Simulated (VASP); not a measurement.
# Ba3PbO (P4/mmm) in VASP: single point with r2SCAN

Aim: the single point of Ba3PbO with r2SCAN.

Everything below comes from runs of VASP 6.6.1. Logs are shortened: lines on timing, memory, paths and dates and some standing lists are left out, and cuts for length are marked.

## 1. The cell of the first run

Symmetry: P4/mmm, No. 123, tetragonal system. Conventional cell: a = 5.787 Å, b = 5.787 Å, c = 5.459 Å, α = 90.00°, β = 90.00°, γ = 90.00°. Ba (site symmetry mmm) has 2 O at 2.89 Å within 3.8 Å. Ba (site symmetry 4/mmm) has 2 O at 2.73 Å within 3.6 Å. Pb (site symmetry 4/mmm) has 12 Ba at 3.98 to 4.09 Å and 8 O at 4.92 Å within 5.2 Å. O (site symmetry 4/mmm) has 6 Ba at 2.73 to 2.89 Å within 3.6 Å.

## 2. Single point, r2SCAN (strain +0.0600 x Voigt [1, 1, 0, 0, 0, 0])

The input, POSCAR:

```
Ba3PbO
1.0
    5.7865400000      0.0000000000      0.0000000000
    0.0000000000      5.7865400000      0.0000000000
    0.0000000000      0.0000000000      5.4590000000
Ba Pb O
3 1 1
Direct
    0.0000000000      0.5000000000      0.5000000000
    0.5000000000      0.0000000000      0.5000000000
    0.5000000000      0.5000000000      0.0000000000
    0.0000000000      0.0000000000      0.0000000000
    0.5000000000      0.5000000000      0.5000000000
```

The input, INCAR.step1:

```
PREC = Accurate ; ENCUT = 520
ISMEAR = 0 ; SIGMA = 0.15
LREAL = F ; LASPH = T
NELM = 100 ; NBANDS = 33
GGA = PE ; ALGO = Normal
EDIFF = 1E-4 ; LWAVE = T
LCHARG = F
```

The input, INCAR.step2:

```
PREC = Accurate ; ENCUT = 520
EDIFF = 1E-6 ; ISMEAR = 0
SIGMA = 0.15 ; LREAL = F
LASPH = T ; NELM = 100
ALGO = Normal ; ISIF = 2
LWAVE = F ; LCHARG = F
METAGGA = R2SCAN ; LMIXTAU = T
NBANDS = 33 ; ISTART = 1
```

The input, KPOINTS:

```
Automatic mesh
0
Gamma
  10 10 10
```

Potentials or basis: VASP PAW PBE potentials, release 64 (Ba_sv, Pb_d, O).

Started as:

```sh
cat potpaw_PBE.64/Ba_sv/POTCAR potpaw_PBE.64/Pb_d/POTCAR potpaw_PBE.64/O/POTCAR > POTCAR
cp INCAR.step1 INCAR
mpirun -np 1 vasp_std > vasp.out
cp INCAR.step2 INCAR
mpirun -np 1 vasp_std > vasp.out
```

OUTCAR:

```text
PREC = Accurate
   ENCUT = 520
   EDIFF = 1E-6
   ISMEAR = 0
   LREAL = F
   LASPH = T
   NELM = 100
   ISIF = 2
   METAGGA = R2SCAN
   ISTART = 1

 ion  position               nearest neighbor table
   1  0.000  0.500  0.500-   5 2.89   5 2.89   3 3.98   3 3.98   4 3.98   4 3.98   4 3.98   3 3.98
                             4 3.98   3 3.98   2 4.09   2 4.09   2 4.09   2 4.09
   2  0.500  0.000  0.500-   5 2.89   5 2.89   3 3.98   3 3.98   4 3.98   3 3.98   4 3.98   3 3.98
                             4 3.98   4 3.98   1 4.09   1 4.09   1 4.09   1 4.09
   3  0.500  0.500  0.000-   5 2.73   5 2.73   1 3.98   1 3.98   2 3.98   2 3.98   2 3.98   2 3.98
                             1 3.98   1 3.98   4 4.09   4 4.09   4 4.09   4 4.09
   4  0.000  0.000  0.000-   1 3.98   2 3.98   1 3.98   2 3.98   1 3.98   1 3.98   2 3.98   2 3.98
                             3 4.09   3 4.09   3 4.09   3 4.09
   5  0.500  0.500  0.500-   3 2.73   3 2.73   1 2.89   2 2.89   2 2.89   1 2.89

  LATTYP: Found a simple tetragonal cell.
 ALAT       =     5.7865400000
 C/A-ratio  =     0.9433962264

  Lattice vectors:

 A1 = (   5.7865400000,   0.0000000000,   0.0000000000)
 A2 = (   0.0000000000,   5.7865400000,   0.0000000000)
 A3 = (   0.0000000000,   0.0000000000,   5.4590000000)

Analysis of symmetry for initial positions (statically):
=====================================================================
 Subroutine PRICEL returns:
 Original cell was already a primitive cell.

 Routine SETGRP: Setting up the symmetry group for a
 simple tetragonal supercell.

 Subroutine GETGRP returns: Found 16 space group operations
 (whereof 16 operations were pure point group operations)
 out of a pool of 16 trial point group operations.

The static configuration has the point symmetry D_4h.

Analysis of symmetry for dynamics (positions and initial velocities):
=====================================================================
 Subroutine PRICEL returns:
 Original cell was already a primitive cell.

 Routine SETGRP: Setting up the symmetry group for a
 simple tetragonal supercell.

 Subroutine GETGRP returns: Found 16 space group operations
 (whereof 16 operations were pure point group operations)
 out of a pool of 16 trial point group operations.

The dynamic configuration has the point symmetry D_4h.

 Subroutine INISYM returns: Found 16 space group operations
 (whereof 16 operations are pure point group operations),
 and found     1 'primitive' translations
[... 101 lines left out ...]
   EDIFF  = 0.1E-05   stopping-criterion for ELM
   LREAL  =      F    real-space projection
   EDIFFG = 0.1E-04   stopping-criterion for IOM
   NSW    =      0    number of steps for IOM
   IBRION =     -1    ionic relax: 0-MD 1-quasi-New 2-CG
   NFREE  =      0    steps in history (QN), initial steepest desc. (CG)
   ISIF   =      2    stress and relaxation
   ISYM   =      2    0-nonsym 1-usesym 2-fastsym
   POTIM  = 0.5000    time-step for ionic-motion
   TEBEG  =    0.0;   TEEND  =   0.0 temperature during run
   PSTRESS=    0.0 pullay stress
   NELECT =      50.0000    total number of electrons
   NUPDOWN=      -1.0000    fix difference up-down
   EMIN   =  10.00;   EMAX   =-10.00  energy-range for DOS
   EFERMI =   0.00;   METHOD = LEGACY
   ISMEAR =     0;   SIGMA  =   0.15  broadening in eV -4-tet -1-fermi 0-gaus
   EFERMI_NEDOS =   21; number of points for ismear=-14 and -15
   IALGO  =     38    algorithm
   IMIX   =      4    mixing-type and parameters
     AMIX     =   0.40;   BMIX     =  1.00
     AMIX_MAG =   1.60;   BMIX_MAG =  1.00
  volume/ion in A,a.u.               =      36.56       246.70
  Fermi-wavevector in a.u.,A,eV,Ry     =   1.062709  2.008229 15.365755  1.129351
  Thomas-Fermi vector in A             =   2.198169
   LORBIT       =      0    0 simple, 1 ext, 2 COOP (PROOUT), +10 PAW based schemes
   METAGGA = R2SCAN    functional components
   LHFCALC =     F    Hartree Fock is set to
   AEXX    =    0.0000 exact exchange contribution
   IVDW    =     0    specifies the selected vdW correction
   LEPSILON=     F    determine dielectric tensor
   LRPA    =     F    only Hartree local field effects (RPA)
 non-spin polarized calculation
 Gauss-broadening in eV      SIGMA  =   0.15
  energy-cutoff  :      520.00
  volume of cell :      182.79
 maximum number of plane-waves:      4960
 NGX is ok and might be reduce to    48
   NGX = 21   NGY = 21   NGZ = 21

 number of electron      50.0000005 magnetization

 Free energy of the ion-electron system (eV)
  ---------------------------------------------------
  ext. energy  EPLUGINS =         0.00000000
  ---------------------------------------------------
  free energy    TOTEN  =      -149.20607416 eV

  energy without entropy =     -149.20341008  energy(sigma->0) =     -149.20474212

 E-fermi :   3.4255     XC(G=0):  -9.1207

 val. band max:        3.4042664703   @ k =   0.1000   0.0000   0.0000
 cond. band min:       3.4662236292   @ k =   0.1000   0.0000   0.1000
 fundamental gap:      0.0619571590
 Fermi energy:         3.4255293575

 k-point     1 :       0.0000    0.0000    0.0000
  band No.  band energies     occupation
      1     -26.4315      2.00000
      2     -26.2957      2.00000
      3     -26.2309      2.00000
      4     -15.3567      2.00000
      5     -12.9730      2.00000
      6     -12.9685      2.00000
[... 853 lines left out ...]
     32       6.5311      0.00000
     33       6.6630      0.00000

 [... further k-points ...]

------------------------ aborting loop because EDIFF is reached ----------------------------------------

  FORCE on cell =-STRESS in cart. coord.  units (eV):
  Direction    XX          YY          ZZ          XY          YZ          ZX
  --------------------------------------------------------------------------------------
  -------------------------------------------------------------------------------------
  Total       -3.7142250     -3.7142250     -1.0275221      0.0000000      0.0000000      0.0000000
  in kB      -32.5557555    -32.5557555     -9.0063901      0.0000000      0.0000000      0.0000000
  external PRESSURE =     -24.7059670 kB  Pullay stress =       0.0000000 kB

 VOLUME and BASIS-vectors are now :
 -----------------------------------------------------------------------------
  energy-cutoff  :      520.00
  volume of cell :      182.79
      direct lattice vectors                 reciprocal lattice vectors
     5.786540000  0.000000000  0.000000000     0.172814843  0.000000000  0.000000000
     0.000000000  5.786540000  0.000000000     0.000000000  0.172814843  0.000000000
     0.000000000  0.000000000  5.459000000     0.000000000  0.000000000  0.183183733

 POSITION                                       TOTAL-FORCE (eV/Angst)
 -----------------------------------------------------------------------------------
      0.00000      2.89327      2.72950         0.000000      0.000000      0.000000
      2.89327      0.00000      2.72950         0.000000      0.000000      0.000000
      2.89327      2.89327      0.00000         0.000000      0.000000      0.000000
      0.00000      0.00000      0.00000         0.000000      0.000000      0.000000
      2.89327      2.89327      2.72950         0.000000      0.000000      0.000000
 -----------------------------------------------------------------------------------
    total drift:                                0.000000     -0.000000     -0.000000

  FREE ENERGIE OF THE ION-ELECTRON SYSTEM (eV)
  ---------------------------------------------------
  free  energy   TOTEN  =      -149.2060741552 eV

  energy  without entropy=     -149.2034100825  energy(sigma->0) =     -149.20474212
```

OUTCAR.step1:

```text
PREC = Accurate
   ENCUT = 520
   ISMEAR = 0
   LREAL = F
[... 1102 lines left out ...]
      2.89327      0.00000      2.72950         0.000000      0.000000      0.000000
      2.89327      2.89327      0.00000         0.000000      0.000000      0.000000
      0.00000      0.00000      0.00000         0.000000      0.000000      0.000000
      2.89327      2.89327      2.72950         0.000000      0.000000      0.000000
 -----------------------------------------------------------------------------------
    total drift:                                0.000000     -0.000000     -0.000000

  FREE ENERGIE OF THE ION-ELECTRON SYSTEM (eV)
  ---------------------------------------------------
  free  energy   TOTEN  =       -20.8802142734 eV

  energy  without entropy=      -20.8758830706  energy(sigma->0) =      -20.87804867
```

Run time: 90 min. Hardware: 1 thread of Oxide Virtual Turin-like, shared host; peak memory 0.82 GiB.

What came out:

```yaml
Free_energy: -149.2061 eV
Pressure: -2.5 GPa
Band_gap_on_the_k_mesh: zero (bands 25 and 26 overlap by 0.22 eV)
```

Stress tensor (GPa, compression positive):
```
-3.26  0.00  0.00
 0.00 -3.26  0.00
 0.00  0.00 -0.90
```

Levels at points of the mesh, in eV from the Fermi level:
| k point | band 23 | band 24 | band 25 | band 26 | band 27 | band 28 |
| --- | --- | --- | --- | --- | --- | --- |
| (0.00, 0.00, 0.00) | -0.18 | -0.03 | 0.14 | 0.14 | 0.20 | 0.32 |
| (0.50, 0.00, 0.00) | -2.24 | -0.80 | -0.53 | 0.66 | 1.13 | 1.87 |
| (0.50, 0.50, 0.00) | -1.54 | -1.54 | -0.97 | 1.71 | 1.71 | 2.13 |
| (0.00, 0.00, 0.50) | -2.17 | -0.86 | -0.86 | 0.72 | 1.23 | 1.73 |
| (0.50, 0.00, 0.50) | -1.41 | -1.40 | -1.25 | 1.51 | 2.02 | 2.08 |
| (0.50, 0.50, 0.50) | -0.50 | -0.48 | -0.48 | 0.63 | 1.07 | 1.07 |

Caveat: the cell differs from its parent crystal (strain +0.0600 x Voigt [1, 1, 0, 0, 0, 0]); the PAW data sets were made with another functional, which shifts forces and pressure a little; spin-orbit coupling is left out, which moves the levels of the heavy elements.

The gap in the log of VASP goes by the Fermi energy; the results here count the filled bands.